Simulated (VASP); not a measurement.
# LuAs (Fm-3m) in VASP: further runs

The runs below take LuAs through relaxation of cell and atoms, with PBEsol.

Everything below comes from runs of VASP 6.6.1. Logs are shortened: lines on timing, memory, paths and dates and some standing lists are left out, and cuts for length are marked.

### Step 1. The cell of the first run

It takes space group Fm-3m (No. 225, cubic). The conventional cell has a = 5.676 Å, b = 5.676 Å, c = 5.676 Å, α = 90.00°, β = 90.00°, γ = 90.00°. Lu (site symmetry m-3m) has 6 As at 2.84 Å within 3.7 Å. Within 3.7 Å of As (site symmetry m-3m) lie 6 Lu at 2.84 Å.

### Step 2. Relaxation of cell and atoms, PBEsol, target pressure 2 GPa, at which the enthalpy is minimised

The input, INCAR:

```
PREC = Accurate
ENCUT = 600
EDIFF = 1E-7
ISMEAR = 1
SIGMA = 0.1
LREAL = F
LASPH = T
NELM = 120
ALGO = Normal
ISIF = 3
LWAVE = F
LCHARG = F
GGA = PS
IBRION = 2
NSW = 80
EDIFFG = -0.05
PSTRESS = 20.0
GGA_COMPAT = F
NELMIN = 4
```

The input, KPOINTS:

```
Automatic mesh
0
Gamma
  8 8 8
```

The input, POSCAR:

```
LuAs
1.0
    0.0000000000      2.8381907450      2.8381907450
    2.8381907450      0.0000000000      2.8381907450
    2.8381907450      2.8381907450      0.0000000000
Lu As
1 1
Direct
    0.5000000000      0.5000000000      0.5000000000
    0.0000000000      0.0000000000      0.0000000000
```

Potentials or basis: VASP PAW PBE potentials, release 64 (Lu, As).

Run with:

```bash
cat potpaw_PBE.64/Lu/POTCAR potpaw_PBE.64/As/POTCAR > POTCAR
mpirun -np 1 vasp_std > vasp.out
```

OUTCAR:

```text
PREC = Accurate
   ENCUT = 600
   EDIFF = 1E-7
   ISMEAR = 1
   LREAL = F
   LASPH = T
   NELM = 120
   ISIF = 3
   GGA = PS
   IBRION = 2
   NSW = 80
   EDIFFG = -0.05
   PSTRESS = 20.0
   NELMIN = 4

 ion  position               nearest neighbor table
   1  0.500  0.500  0.500-   2 2.84   2 2.84   2 2.84   2 2.84   2 2.84   2 2.84
   2  0.000  0.000  0.000-   1 2.84   1 2.84   1 2.84   1 2.84   1 2.84   1 2.84

  LATTYP: Found a face centered cubic cell.
 ALAT       =     5.6763814900

  Lattice vectors:

 A1 = (   0.0000000000,   2.8381907450,   2.8381907450)
 A2 = (   2.8381907450,   0.0000000000,   2.8381907450)
 A3 = (   2.8381907450,   2.8381907450,   0.0000000000)

Analysis of symmetry for initial positions (statically):
=====================================================================
 Subroutine PRICEL returns:
 Original cell was already a primitive cell.

 Routine SETGRP: Setting up the symmetry group for a
 face centered cubic supercell.

 Subroutine GETGRP returns: Found 48 space group operations
 (whereof 48 operations were pure point group operations)
 out of a pool of 48 trial point group operations.

The static configuration has the point symmetry O_h .

Analysis of symmetry for dynamics (positions and initial velocities):
=====================================================================
 Subroutine PRICEL returns:
 Original cell was already a primitive cell.

 Routine SETGRP: Setting up the symmetry group for a
 face centered cubic supercell.

 Subroutine GETGRP returns: Found 48 space group operations
 (whereof 48 operations were pure point group operations)
 out of a pool of 48 trial point group operations.

The dynamic configuration has the point symmetry O_h .

 Subroutine INISYM returns: Found 48 space group operations
 (whereof 48 operations are pure point group operations),
 and found     1 'primitive' translations

----------------------------------------------------------------------------------------

                                     Primitive cell

  volume of cell :      45.7251

  direct lattice vectors                    reciprocal lattice vectors
     0.000000000  2.838190745  2.838190745    -0.176168568  0.176168568  0.176168568
     2.838190745  0.000000000  2.838190745     0.176168568 -0.176168568  0.176168568
     2.838190745  2.838190745  0.000000000     0.176168568  0.176168568 -0.176168568

  length of vectors
     4.013807844  4.013807844  4.013807844     0.305132911  0.305132911  0.305132911

  position of ions in fractional coordinates (direct lattice)
     0.500000000  0.500000000  0.500000000
     0.000000000  0.000000000  0.000000000

  ion indices of the primitive-cell ions
   primitive index   ion index
                 1           1
                 2           2

----------------------------------------------------------------------------------------

 KPOINTS: Automatic mesh

Automatic generation of k-mesh.
 Grid dimensions read from file:
 generate k-points for:    8    8    8

 Generating k-lattice:

  Cartesian coordinates                     Fractional coordinates (reciprocal lattice)
    -0.022021071  0.022021071  0.022021071     0.125000000  0.000000000  0.000000000
     0.022021071 -0.022021071  0.022021071     0.000000000  0.125000000  0.000000000
     0.022021071  0.022021071 -0.022021071     0.000000000  0.000000000  0.125000000

  Length of vectors
     0.038141614  0.038141614  0.038141614

  Shift w.r.t. Gamma in fractional coordinates (k-lattice)
     0.000000000  0.000000000  0.000000000

 Subroutine IBZKPT returns following result:
 ===========================================

 Found     29 irreducible k-points:

 Following reciprocal coordinates:
            Coordinates               Weight
  0.000000  0.000000  0.000000      1.000000
  0.125000  0.000000  0.000000      8.000000
  0.250000  0.000000  0.000000      8.000000
  0.375000  0.000000  0.000000      8.000000
  0.500000  0.000000  0.000000      4.000000
  0.125000  0.125000  0.000000      6.000000
[... 16 lines left out ...]
  0.500000  0.250000  0.125000     48.000000
 -0.375000  0.250000  0.125000     24.000000
 [... further k-points ...]
   k-points           NKPTS =     29   k-points in BZ     NKDIM =     29   number of bands    NBANDS=     19
   number of dos      NEDOS =    301   number of ions     NIONS =      2
   total plane-waves  NPLWV =  32768
   dimension x,y,z NGX =    32 NGY =   32 NGZ =   32
   dimension x,y,z NGXF=    64 NGYF=   64 NGZF=   64
   ions per type =               1   1
   NGX,Y,Z   is equivalent  to a cutoff of  13.25, 13.25, 13.25 a.u.
   NGXF,Y,Z  is equivalent  to a cutoff of  26.51, 26.51, 26.51 a.u.
 SYSTEM =  unknown system
   PREC   = accura    normal or accurate (medium, high low for compatibility)
   ISTART =      0    job   : 0-new  1-cont  2-samecut
   ICHARG =      2    charge: 1-file 2-atom 10-const
   ISPIN  =      1    spin polarized calculation?
   LNONCOLLINEAR =      F non collinear calculations
   LSORBIT =      F    spin-orbit coupling
   LASPH  =      T    aspherical Exc in radial PAW
   ENCUT  =  600.0 eV  44.10 Ry    6.64 a.u.   8.02  8.02  8.02*2*pi/ulx,y,z
   NELM   =    120;   NELMIN=  4; NELMDL= -5     # of ELM steps
   EDIFF  = 0.1E-06   stopping-criterion for ELM
   LREAL  =      F    real-space projection
   EDIFFG = -.5E-01   stopping-criterion for IOM
   NSW    =     80    number of steps for IOM
   IBRION =      2    ionic relax: 0-MD 1-quasi-New 2-CG
   NFREE  =      1    steps in history (QN), initial steepest desc. (CG)
   ISIF   =      3    stress and relaxation
   ISYM   =      2    0-nonsym 1-usesym 2-fastsym
   POTIM  = 0.5000    time-step for ionic-motion
   TEBEG  =    0.0;   TEEND  =   0.0 temperature during run
   PSTRESS=   20.0 pullay stress
   NELECT =      30.0000    total number of electrons
   NUPDOWN=      -1.0000    fix difference up-down
   EMIN   =  10.00;   EMAX   =-10.00  energy-range for DOS
   EFERMI =   0.00;   METHOD = LEGACY
   ISMEAR =     1;   SIGMA  =   0.10  broadening in eV -4-tet -1-fermi 0-gaus
   EFERMI_NEDOS =   21; number of points for ismear=-14 and -15
   IALGO  =     38    algorithm
   IMIX   =      4    mixing-type and parameters
     AMIX     =   0.40;   BMIX     =  1.00
     AMIX_MAG =   1.60;   BMIX_MAG =  1.00
  volume/ion in A,a.u.               =      22.86       154.28
  Fermi-wavevector in a.u.,A,eV,Ry     =   1.422537  2.688206 27.532919  2.023612
  Thomas-Fermi vector in A             =   2.543231
   LORBIT       =      0    0 simple, 1 ext, 2 COOP (PROOUT), +10 PAW based schemes
   GGA     = PS    functional components
   LHFCALC =     F    Hartree Fock is set to
   AEXX    =    0.0000 exact exchange contribution
   IVDW    =     0    specifies the selected vdW correction
   LEPSILON=     F    determine dielectric tensor
   LRPA    =     F    only Hartree local field effects (RPA)
 conjugate gradient relaxation of ions
 non-spin polarized calculation
 Methfessel and Paxton  Order N= 1 SIGMA  =   0.10
  energy-cutoff  :      600.00
  volume of cell :       45.73
 maximum number of plane-waves:      1540
   NGX = 17   NGY = 17   NGZ = 17

--------------------------------------- Ionic step        1  -------------------------------------------

 number of electron      29.9999998 magnetization

 Free energy of the ion-electron system (eV)
  ---------------------------------------------------
  ext. energy  EPLUGINS =         0.00000000
  ---------------------------------------------------
  free energy    TOTEN  =       -12.97105536 eV

  energy without entropy =      -12.97079884  energy(sigma->0) =      -12.97096985

------------------------ aborting loop because EDIFF is reached ----------------------------------------

  FORCE on cell =-STRESS in cart. coord.  units (eV):
  Direction    XX          YY          ZZ          XY          YZ          ZX
  --------------------------------------------------------------------------------------
  -------------------------------------------------------------------------------------
  Total       -0.6828593     -0.6828593     -0.6828593      0.0000000      0.0000000      0.0000000
  in kB      -23.9269367    -23.9269367    -23.9269367      0.0000000      0.0000000      0.0000000
  external PRESSURE =     -43.9269367 kB  Pullay stress =      20.0000000 kB
[... 61 lines left out ...]
  enthalpy is  TOTEN    =       -12.4116144508 eV   P V=        0.5205560088

--------------------------------------- Ionic step        3  -------------------------------------------

 number of electron      30.0000003 magnetization

 Free energy of the ion-electron system (eV)
  ---------------------------------------------------
  ext. energy  EPLUGINS =         0.00000000
  ---------------------------------------------------
  free energy    TOTEN  =       -12.97539274 eV

  energy without entropy =      -12.97513707  energy(sigma->0) =      -12.97530752

 E-fermi :   3.8286     XC(G=0): -11.1646

 val. band max:        3.6982952606   @ k =   0.1250   0.0000   0.0000
 cond. band min:       3.8339435055   @ k =   0.1250   0.1250   0.0000
 fundamental gap:      0.1356482449
 Fermi energy:         3.8286118615

 k-point     1 :       0.0000    0.0000    0.0000
  band No.  band energies     occupation
      1     -51.9905      2.00000
      2     -22.6372      2.00000
      3     -22.6372      2.00000
      4     -22.6372      2.00000
      5      -7.9081      2.00000
      6      -0.8104      2.00000
[... 11 lines left out ...]
     18       5.3548     -0.00000
     19       6.3474      0.00000
[... 489 lines left out ...]
      3     -22.6950      2.00000
      4     -22.6665      2.00000
      5      -6.0851      2.00000
      6      -0.8577      2.00000
[... 11 lines left out ...]
     18       8.5092      0.00000
     19       9.8261      0.00000

 [... further k-points ...]
[... 5 lines left out ...]
  --------------------------------------------------------------------------------------
  -------------------------------------------------------------------------------------
  Total        0.5375692      0.5375692      0.5375692      0.0000000     -0.0000000      0.0000000
  in kB       19.8294166     19.8294166     19.8294166      0.0000000     -0.0000000      0.0000000
  external PRESSURE =      -0.1705834 kB  Pullay stress =      20.0000000 kB
[... 17 lines left out ...]
  FREE ENERGIE OF THE ION-ELECTRON SYSTEM (eV)
  ---------------------------------------------------
  free  energy   TOTEN  =       -12.9753927415 eV

  energy  without entropy=      -12.9751370662  energy(sigma->0) =      -12.97530752

  enthalpy is  TOTEN    =       -12.4331990909 eV   P V=        0.5421936506

 reached required accuracy - stopping structural energy minimisation
```

It took 59 s on 1 thread of Intel Xeon 6975P-C (Granite Rapids), shared host; peak memory 0.21 GiB.

What came out:

| Quantity | Value |
| --- | --- |
| Free energy | -12.9754 eV |
| Relaxed volume | 21.72 Å³/atom |
| Relaxed cell | a = 3.946 Å, b = 3.946 Å, c = 3.946 Å, α = 60.00°, β = 60.00°, γ = 60.00° |
| Space group after relaxing (to 0.1 Å) | Fm-3m (No. 225) |
| Energy change on relaxing (the run minimises the enthalpy) | -2.2 meV/atom |
| Ionic steps | 3 |
| Pressure after relaxing | 2.0 GPa |
| Band gap on the k mesh | zero (bands 15 and 16 overlap by 1.47 eV) |

Step by step:
```csv
step,energy change (eV),largest force (eV/Å),pressure (GPa),volume (Å³)
1,0.0000,0.0000,-2.39,45.73
2,0.0389,0.0000,6.16,41.70
3,-0.0043,0.0000,1.98,43.43
```

Final structure:
```
Lu As
1.0
     0.00000    2.78998    2.78998
     2.78998    0.00000    2.78998
     2.78998    2.78998    0.00000
Lu As
1 1
Direct
  0.50000 0.50000 0.50000
  0.00000 0.00000 0.00000
```

Caveat: the cell is relaxed towards a set pressure, so the run minimises the enthalpy, not the energy; the PAW data sets were made with another functional, which shifts forces and pressure a little; spin-orbit coupling is left out, which moves the levels of the heavy elements.

### Step 3. Relaxation of cell and atoms, PBEsol, target pressure 5 GPa, at which the enthalpy is minimised

The input, INCAR:

```
PREC     = Accurate       # precision mode
ENCUT    = 600            # plane-wave cutoff, eV
EDIFF    = 1E-7           # SCF threshold, eV
ISMEAR   = 1              # smearing method
SIGMA    = 0.1            # smearing width, eV
LREAL    = False          # projectors in reciprocal space
LASPH    = True           # aspherical terms in the spheres
NELM     = 120            # most SCF steps
ALGO     = Normal         # electronic algorithm
ISIF     = 3              # what is computed and relaxed
LWAVE    = False          # write WAVECAR
LCHARG   = False          # write CHGCAR
GGA      = PS             # functional
IBRION   = 2              # ionic algorithm
NSW      = 80             # ionic steps
EDIFFG   = -0.05          # ionic threshold
PSTRESS  = 50.0         
GGA_COMPAT= False        
NELMIN   = 4
```

The input, KPOINTS:

```
regular mesh
0
Gamma
  8 8 8
```

POSCAR is that of step 2.

Potentials or basis: VASP PAW PBE potentials, release 64 (Lu, As).

Run with:

```bash
cat potpaw_PBE.64/Lu/POTCAR potpaw_PBE.64/As/POTCAR > POTCAR
mpirun -np 1 vasp_std > vasp.out
```

OUTCAR:

```text
PREC = Accurate
   ENCUT = 600
   EDIFF = 1E-7
   ISMEAR = 1
   LREAL = False
   LASPH = True
   NELM = 120
   ISIF = 3
   GGA = PS
   IBRION = 2
   NSW = 80
   EDIFFG = -0.05
   PSTRESS = 50.0
   NELMIN = 4

 ion  position               nearest neighbor table
   1  0.500  0.500  0.500-   2 2.84   2 2.84   2 2.84   2 2.84   2 2.84   2 2.84
   2  0.000  0.000  0.000-   1 2.84   1 2.84   1 2.84   1 2.84   1 2.84   1 2.84

  LATTYP: Found a face centered cubic cell.
 ALAT       =     5.6763814900

  Lattice vectors:

 A1 = (   0.0000000000,   2.8381907450,   2.8381907450)
 A2 = (   2.8381907450,   0.0000000000,   2.8381907450)
 A3 = (   2.8381907450,   2.8381907450,   0.0000000000)
[... 253 lines left out ...]

 Free energy of the ion-electron system (eV)
  ---------------------------------------------------
  ext. energy  EPLUGINS =         0.00000000
  ---------------------------------------------------
  free energy    TOTEN  =       -12.94925625 eV

  energy without entropy =      -12.94907401  energy(sigma->0) =      -12.94919551

 E-fermi :   4.0308     XC(G=0): -11.3093

 val. band max:        3.8911061698   @ k =   0.1250   0.0000   0.0000
 cond. band min:       4.0343721047   @ k =   0.1250   0.1250   0.0000
 fundamental gap:      0.1432659349
 Fermi energy:         4.0308155524

 k-point     1 :       0.0000    0.0000    0.0000
  band No.  band energies     occupation
      1     -51.7142      2.00000
      2     -22.3678      2.00000
      3     -22.3678      2.00000
      4     -22.3678      2.00000
      5      -7.8573      2.00000
      6      -0.5643      2.00000
[... 505 lines left out ...]
      6      -0.6820      2.00000
[... 11 lines left out ...]
     18       8.8055      0.00000
     19      10.1845      0.00000

 [... further k-points ...]

------------------------ aborting loop because EDIFF is reached ----------------------------------------

  FORCE on cell =-STRESS in cart. coord.  units (eV):
  Direction    XX          YY          ZZ          XY          YZ          ZX
  --------------------------------------------------------------------------------------
  -------------------------------------------------------------------------------------
  Total        1.2742712      1.2742712      1.2742712      0.0000000      0.0000000      0.0000000
  in kB       48.3803392     48.3803392     48.3803392      0.0000000      0.0000000      0.0000000
  external PRESSURE =      -1.6196608 kB  Pullay stress =      50.0000000 kB
[... 21 lines left out ...]
  energy  without entropy=      -12.9490740136  energy(sigma->0) =      -12.94919551

  enthalpy is  TOTEN    =       -11.6323253889 eV   P V=        1.3169308644

 reached required accuracy - stopping structural energy minimisation
```

CONTCAR:

```text
LuAs
   1.00000000000000
    -0.0000000000000000    2.7632776192065855    2.7632776192065855
     2.7632776192065855    0.0000000000000000    2.7632776192065855
     2.7632776192065855    2.7632776192065855    0.0000000000000000
  Lu              As
     1     1
Direct
     0.5000000000000000    0.5000000000000000    0.5000000000000000
     0.0000000000000000    0.0000000000000000    0.0000000000000000

  0.00000000E+00  0.00000000E+00  0.00000000E+00
  0.00000000E+00  0.00000000E+00  0.00000000E+00
```

Run time: 81 s. Hardware: 1 thread of Intel Xeon 6975P-C (Granite Rapids), shared host; peak memory 0.22 GiB.

Results:

| Quantity | Value |
| --- | --- |
| Free energy | -12.9493 eV |
| Relaxed volume | 21.10 Å³/atom |
| Relaxed cell | a = 3.908 Å, b = 3.908 Å, c = 3.908 Å, α = 60.00°, β = 60.00°, γ = 60.00° |
| Space group after relaxing (to 0.1 Å) | Fm-3m (No. 225) |
| Energy change on relaxing (the run minimises the enthalpy) | +10.9 meV/atom |
| Ionic steps | 3 |
| Pressure after relaxing | 4.8 GPa |
| Band gap on the k mesh | zero (bands 15 and 16 overlap by 1.60 eV) |

The path:
```csv
step,energy change (eV),largest force (eV/Å),pressure (GPa),volume (Å³)
1,0.0000,0.0000,-2.39,45.73
2,0.1997,0.0000,13.77,39.09
3,0.0218,0.0000,4.84,42.20
```

Final structure:
```
Lu As
1.0
     0.00000    2.76328    2.76328
     2.76328    0.00000    2.76328
     2.76328    2.76328    0.00000
Lu As
1 1
Direct
  0.50000 0.50000 0.50000
  0.00000 0.00000 0.00000
```

Levels at points of the mesh, in eV from the Fermi level:
| k point | band 13 | band 14 | band 15 | band 16 | band 17 | band 18 |
| --- | --- | --- | --- | --- | --- | --- |
| (0.00, 0.00, 0.00) | 0.88 | 0.88 | 0.88 | 1.49 | 1.49 | 1.49 |
| (0.50, 0.00, 0.00) | -4.47 | -2.23 | -2.23 | 3.99 | 4.46 | 4.46 |
| (0.50, 0.50, 0.00) | -3.34 | -0.74 | -0.72 | -0.72 | 3.34 | 3.84 |

Caveat: the cell is relaxed towards a set pressure, so the run minimises the enthalpy, not the energy; the PAW data sets were made with another functional, which shifts forces and pressure a little; spin-orbit coupling is left out, which moves the levels of the heavy elements.

(Part 1 of 2 ends here.)

The gap in the log of VASP goes by the Fermi energy; the results here count the filled bands.